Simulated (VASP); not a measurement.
# ScBe13 (Fm-3c) in VASP: electric field gradients with r2SCAN

Aim: the electric field gradients of ScBe13 with r2SCAN.

All numbers are computed with VASP 6.6.1; they aren't measurements. Logs are shortened: lines on timing, memory, paths and dates and some standing lists are left out, and cuts for length are marked.

## 1. The cell of the first run

It takes space group Fm-3c (No. 226, cubic). Conventional cell: a = 10.046 Å, b = 10.046 Å, c = 10.046 Å, α = 90.00°, β = 90.00°, γ = 90.00°. Within 3.9 Å of Sc (site symmetry 432) lie 24 Be at 2.94 Å. Be (site symmetry m) has 10 Be at 2.13 to 2.31 Å within 2.8 Å. Be (site symmetry m-3) has 12 Be at 2.13 Å within 2.8 Å.

## 2. Electric field gradients, r2SCAN

POSCAR reads:

```
ScBe13
1.0
    0.0000000000      5.0227928842      5.0227928842
    5.0227928842      0.0000000000      5.0227928842
    5.0227928842      5.0227928842      0.0000000000
Sc Be
2 26
Direct
    0.2500000000      0.2500000000      0.2500000000
    0.7500000000      0.7500000000      0.7500000000
    0.2927576300      0.0624713900      0.9375286100
    0.0624713900      0.2927576300      0.7072423700
    0.7072423700      0.9375286100      0.0624713900
    0.9375286100      0.7072423700      0.2927576300
    0.9375286100      0.2927576300      0.0624713900
    0.0624713900      0.9375286100      0.2927576300
    0.2927576300      0.9375286100      0.7072423700
    0.2927576300      0.7072423700      0.0624713900
    0.7072423700      0.0624713900      0.2927576300
    0.9375286100      0.0624713900      0.7072423700
    0.0624713900      0.7072423700      0.9375286100
    0.7072423700      0.2927576300      0.9375286100
    0.4375286100      0.2072423700      0.5624713900
    0.2072423700      0.4375286100      0.7927576300
    0.5624713900      0.7927576300      0.4375286100
    0.7927576300      0.5624713900      0.2072423700
    0.2072423700      0.5624713900      0.4375286100
    0.5624713900      0.4375286100      0.2072423700
    0.5624713900      0.2072423700      0.7927576300
    0.7927576300      0.2072423700      0.4375286100
    0.4375286100      0.7927576300      0.2072423700
    0.4375286100      0.5624713900      0.7927576300
    0.7927576300      0.4375286100      0.5624713900
    0.2072423700      0.7927576300      0.5624713900
    0.0000000000      0.0000000000      0.0000000000
    0.5000000000      0.5000000000      0.5000000000
```

INCAR.step1 reads:

```
SYSTEM = ScBe13
PREC = Accurate
ENCUT = 520
ISMEAR = -1
SIGMA = 0.05
LREAL = Auto
LASPH = .TRUE.
NELM = 100
NBANDS = 57
GGA = PE
ALGO = Normal
EDIFF = 1E-4
LWAVE = .TRUE.
LCHARG = .FALSE.
```

INCAR.step2 reads:

```
SYSTEM = ScBe13
PREC = Accurate
ENCUT = 520
EDIFF = 1E-8
ISMEAR = -1
SIGMA = 0.05
LREAL = Auto
LASPH = .TRUE.
NELM = 100
ALGO = Normal
ISIF = 2
LWAVE = .FALSE.
LCHARG = .FALSE.
METAGGA = R2SCAN
LMIXTAU = .TRUE.
LEFG = .TRUE.
NBANDS = 57
ISTART = 1
```

KPOINTS reads:

```
regular mesh
0
G
  6 6 6
  0 0 0
```

Potentials or basis: VASP PAW PBE potentials, release 64 (Sc_sv, Be).

The run is started by

```bash
cat potpaw_PBE.64/Sc_sv/POTCAR potpaw_PBE.64/Be/POTCAR > POTCAR
cp INCAR.step1 INCAR
mpirun -np 1 vasp_std > vasp.out
cp INCAR.step2 INCAR
mpirun -np 1 vasp_std > vasp.out
```

OUTCAR:

```text
SYSTEM = ScBe13
   PREC = Accurate
   ENCUT = 520
   EDIFF = 1E-8
   ISMEAR = -1
   LREAL = Auto
   LASPH = .TRUE.
   NELM = 100
   ISIF = 2
   METAGGA = R2SCAN
   ISTART = 1

 ion  position               nearest neighbor table
   1  0.250  0.250  0.250-
   2  0.750  0.750  0.750-
   3  0.293  0.062  0.938-  27 2.13  23 2.17  21 2.17  16 2.19  15 2.19   8 2.22   9 2.22  10 2.22
                             7 2.22   4 2.31
   4  0.062  0.293  0.707-  27 2.13  25 2.17  19 2.17  16 2.19  15 2.19   9 2.22  12 2.22  14 2.22
                             7 2.22   3 2.31
   5  0.707  0.938  0.062-  27 2.13  23 2.17  21 2.17  18 2.19  17 2.19  12 2.22  13 2.22  14 2.22
                            11 2.22   6 2.31
   6  0.938  0.707  0.293-  27 2.13  25 2.17  19 2.17  18 2.19  17 2.19  10 2.22  11 2.22  13 2.22
                             8 2.22   5 2.31
   7  0.938  0.293  0.062-  27 2.13  18 2.17  16 2.17  22 2.19  20 2.19   4 2.22   8 2.22  14 2.22
                             3 2.22  11 2.31
   8  0.062  0.938  0.293-  27 2.13  26 2.17  22 2.17  19 2.19  23 2.19   6 2.22   7 2.22  11 2.22
                             3 2.22  10 2.31
   9  0.293  0.938  0.707-  27 2.13  17 2.17  15 2.17  26 2.19  24 2.19   4 2.22  10 2.22  12 2.22
                             3 2.22  13 2.31
  10  0.293  0.707  0.062-  27 2.13  24 2.17  20 2.17  19 2.19  23 2.19   6 2.22   9 2.22  13 2.22
                             3 2.22   8 2.31
  11  0.707  0.062  0.293-  27 2.13  17 2.17  15 2.17  22 2.19  20 2.19   6 2.22   8 2.22  14 2.22
[... 17 lines left out ...]
  20  0.562  0.438  0.207-  28 2.13  14 2.17  10 2.17   7 2.19  11 2.19  18 2.22  19 2.22  23 2.22
                            15 2.22  22 2.31
  21  0.562  0.207  0.793-  28 2.13   5 2.17   3 2.17  14 2.19  12 2.19  16 2.22  22 2.22  24 2.22
                            15 2.22  25 2.31
  22  0.793  0.207  0.438-  28 2.13  12 2.17   8 2.17   7 2.19  11 2.19  18 2.22  21 2.22  25 2.22
                            15 2.22  20 2.31
  23  0.438  0.793  0.207-  28 2.13   5 2.17   3 2.17  10 2.19   8 2.19  18 2.22  20 2.22  26 2.22
                            17 2.22  19 2.31
  24  0.438  0.562  0.793-  28 2.13  14 2.17  10 2.17   9 2.19  13 2.19  17 2.22  21 2.22  25 2.22
                            16 2.22  26 2.31
  25  0.793  0.438  0.562-  28 2.13   6 2.17   4 2.17  14 2.19  12 2.19  18 2.22  22 2.22  24 2.22
                            17 2.22  21 2.31
  26  0.207  0.793  0.562-  28 2.13  12 2.17   8 2.17  13 2.19   9 2.19  17 2.22  19 2.22  23 2.22
                            16 2.22  24 2.31
  27  0.000  0.000  0.000-   3 2.13   4 2.13   5 2.13   6 2.13   7 2.13   8 2.13   9 2.13  10 2.13
                            11 2.13  12 2.13  13 2.13  14 2.13
  28  0.500  0.500  0.500-  15 2.13  16 2.13  17 2.13  18 2.13  19 2.13  20 2.13  21 2.13  22 2.13
                            23 2.13  24 2.13  25 2.13  26 2.13

[... 1074 lines left out ...]
  Total       -0.4572735     -0.4572735     -0.4572735      0.0000000     -0.0000000      0.0000000
  in kB       -2.8908185     -2.8908185     -2.8908185      0.0000000     -0.0000000      0.0000000
  external PRESSURE =      -2.8908185 kB  Pullay stress =       0.0000000 kB

 VOLUME and BASIS-vectors are now :
 -----------------------------------------------------------------------------
  energy-cutoff  :      520.00
  volume of cell :      253.43
      direct lattice vectors                 reciprocal lattice vectors
     0.000000000  5.022792884  5.022792884    -0.099546211  0.099546211  0.099546211
     5.022792884  0.000000000  5.022792884     0.099546211 -0.099546211  0.099546211
     5.022792884  5.022792884  0.000000000     0.099546211  0.099546211 -0.099546211

 POSITION                                       TOTAL-FORCE (eV/Angst)
 -----------------------------------------------------------------------------------
      2.51140      2.51140      2.51140        -0.000000     -0.000000      0.000000
      7.53419      7.53419      7.53419        -0.000000     -0.000000      0.000000
      5.02279      6.17947      1.78424        -0.000000     -0.010499     -0.017240
      5.02279      3.86611      1.78424        -0.000000      0.010499     -0.017240
      5.02279      3.86611      8.26134        -0.000000      0.010499      0.017240
      5.02279      6.17947      8.26134        -0.000000     -0.010499      0.017240
[... 20 lines left out ...]
      0.00000      0.00000      0.00000        -0.000000     -0.000000      0.000000
      5.02279      5.02279      5.02279        -0.000000     -0.000000      0.000000
 -----------------------------------------------------------------------------------
    total drift:                                0.000000      0.000000      0.000000

  FREE ENERGIE OF THE ION-ELECTRON SYSTEM (eV)
  ---------------------------------------------------
  free  energy   TOTEN  =      -140.5546764818 eV

  energy  without entropy=     -140.5113804830  energy(sigma->0) =     -140.53302848

 Electric field gradients (V/A^2)
---------------------------------------------------------------------
 ion       V_xx      V_yy      V_zz      V_xy      V_xz      V_yz
---------------------------------------------------------------------
   1       0.000     0.000    -0.000     0.001     0.001     0.001
   2       0.000     0.000    -0.000     0.001     0.001     0.001
   3       0.117     1.403    -1.520    -0.000    -0.000     0.772
   4       0.117     1.403    -1.520     0.000     0.000    -0.772
   5       0.117     1.403    -1.520    -0.000    -0.000     0.772
   6       0.117     1.403    -1.520     0.000     0.000    -0.772
[... 20 lines left out ...]
  27      -0.000     0.000    -0.000    -0.000    -0.000    -0.000
  28      -0.000    -0.000    -0.000    -0.000    -0.000    -0.000
---------------------------------------------------------------------

 Electric field gradients after diagonalization (V/A^2)
 (convention: |V_zz| > |V_xx| > |V_yy|)
----------------------------------------------------------------------
 ion       V_xx      V_yy      V_zz     asymmetry (V_yy - V_xx)/ V_zz
----------------------------------------------------------------------
   1      -0.001    -0.001     0.002       0.000
   2      -0.001    -0.001     0.002       0.000
   3       1.595     0.117    -1.711       0.864
   4       1.595     0.117    -1.711       0.864
   5       1.595     0.117    -1.711       0.864
   6       1.595     0.117    -1.711       0.864
[... 20 lines left out ...]
  27       0.000     0.000    -0.000       0.000
  28       0.000     0.000    -0.000       0.000
----------------------------------------------------------------------

           NMR quadrupolar parameters

 Cq : quadrupolar parameter    Cq=e*Q*V_zz/h
 eta: asymmetry parameters     (V_yy - V_xx)/ V_zz
 Q  : nuclear electric quadrupole moment in mb (millibarn)
----------------------------------------------------------------------
 ion       Cq(MHz)       eta       Q (mb)
----------------------------------------------------------------------
   1       0.000       0.000       1.000
   2       0.000       0.000       1.000
   3      -0.004       0.864       1.000
   4      -0.004       0.864       1.000
   5      -0.004       0.864       1.000
   6      -0.004       0.864       1.000
[... 20 lines left out ...]
  27      -0.000       0.000       1.000
  28      -0.000       0.000       1.000
----------------------------------------------------------------------
```

OUTCAR.step1:

```text
SYSTEM = ScBe13
   PREC = Accurate
   ENCUT = 520
   ISMEAR = -1
   LREAL = Auto
   LASPH = .TRUE.
[... 1154 lines left out ...]
      5.02279      6.17947      8.26134         0.000000     -0.023074      0.019738
[... 20 lines left out ...]
      0.00000      0.00000      0.00000         0.000000     -0.000000     -0.000000
      5.02279      5.02279      5.02279         0.000000     -0.000000     -0.000000
 -----------------------------------------------------------------------------------
    total drift:                                0.000000      0.000000      0.000000

  FREE ENERGIE OF THE ION-ELECTRON SYSTEM (eV)
  ---------------------------------------------------
  free  energy   TOTEN  =      -115.0846625392 eV

  energy  without entropy=     -115.0370917622  energy(sigma->0) =     -115.06087715
```

It took 21 min on 1 thread of Intel Xeon 6975P-C (Granite Rapids), shared host; peak memory 0.5 GiB.

What came out:

| Item | Value |
| --- | --- |
| Free energy | -140.5547 eV |
| Pressure | -0.3 GPa |
| Largest force | 0.020 eV/Å |
| Band gap on the k mesh | zero (bands 37 and 38 overlap by 0.80 eV) |
| Largest electric field gradient by atom | Sc +0.0; Be -1.7, +0.0 (each value once) V/Å² |

Forces on the atoms (eV/Å):
```
Sc   0.000  0.000  0.000
Sc   0.000  0.000  0.000
Be   0.000 -0.010 -0.017
Be   0.000  0.010 -0.017
Be   0.000  0.010  0.017
Be   0.000 -0.010  0.017
Be  -0.017  0.000 -0.010
Be  -0.010 -0.017  0.000
Be   0.017  0.000 -0.010
Be   0.010 -0.017  0.000
Be  -0.017  0.000  0.010
Be   0.010  0.017  0.000
Be   0.017  0.000  0.010
Be  -0.010  0.017  0.000
Be   0.010  0.000  0.017
Be  -0.010  0.000  0.017
Be  -0.010  0.000 -0.017
Be   0.010  0.000 -0.017
Be   0.000  0.017  0.010
Be   0.017  0.010  0.000
Be   0.000 -0.017  0.010
Be   0.017 -0.010  0.000
Be   0.000  0.017 -0.010
Be  -0.017 -0.010  0.000
Be   0.000 -0.017 -0.010
Be  -0.017  0.010  0.000
Be   0.000  0.000  0.000
Be   0.000  0.000  0.000
```

Levels at points of the mesh, in eV from the Fermi level:
| k point | band 34 | band 35 | band 36 | band 37 | band 38 | band 39 | band 40 | band 41 |
| --- | --- | --- | --- | --- | --- | --- | --- | --- |
| (0.00, 0.00, 0.00) | -1.62 | 0.29 | 0.29 | 0.29 | 1.11 | 1.11 | 1.11 | 1.20 |
| (0.50, 0.00, 0.00) | -1.91 | -0.89 | -0.89 | -0.10 | -0.10 | -0.10 | -0.10 | 2.67 |
| (0.50, 0.50, 0.00) | -1.41 | -1.25 | -1.22 | -0.34 | -0.34 | 0.71 | 1.36 | 1.38 |

Electric field gradients, principal values (V/Å²):
| atom | least | middle | greatest (by size) |
| --- | --- | --- | --- |
| 1 Sc | -0.001 | -0.001 | 0.002 |
| 2 Sc | -0.001 | -0.001 | 0.002 |
| 3 Be | 0.117 | 1.595 | -1.711 |
| 4 Be | 0.117 | 1.595 | -1.711 |
| 5 Be | 0.117 | 1.595 | -1.711 |
| 6 Be | 0.117 | 1.595 | -1.711 |
| 7 Be | 0.117 | 1.595 | -1.711 |
| 8 Be | 0.117 | 1.595 | -1.711 |
| 9 Be | 0.117 | 1.595 | -1.711 |
| 10 Be | 0.117 | 1.595 | -1.711 |
| 11 Be | 0.117 | 1.595 | -1.711 |
| 12 Be | 0.117 | 1.595 | -1.711 |
| 13 Be | 0.117 | 1.595 | -1.711 |
| 14 Be | 0.117 | 1.595 | -1.711 |
| 15 Be | 0.117 | 1.595 | -1.711 |
| 16 Be | 0.117 | 1.595 | -1.711 |
| 17 Be | 0.117 | 1.595 | -1.711 |
| 18 Be | 0.117 | 1.595 | -1.711 |
| 19 Be | 0.117 | 1.595 | -1.711 |
| 20 Be | 0.117 | 1.595 | -1.711 |
| 21 Be | 0.117 | 1.595 | -1.711 |
| 22 Be | 0.117 | 1.595 | -1.711 |
| 23 Be | 0.117 | 1.595 | -1.711 |
| 24 Be | 0.117 | 1.595 | -1.711 |
| 25 Be | 0.117 | 1.595 | -1.711 |
| 26 Be | 0.117 | 1.595 | -1.711 |
| 27 Be | 0.000 | 0.000 | 0.000 |
| 28 Be | 0.000 | 0.000 | 0.000 |

Caveat: without QUAD_EFG the Cq values of the log hold for a quadrupole moment of 1 mb, not for the nuclei; the PAW data sets were made with another functional, which shifts forces and pressure a little.
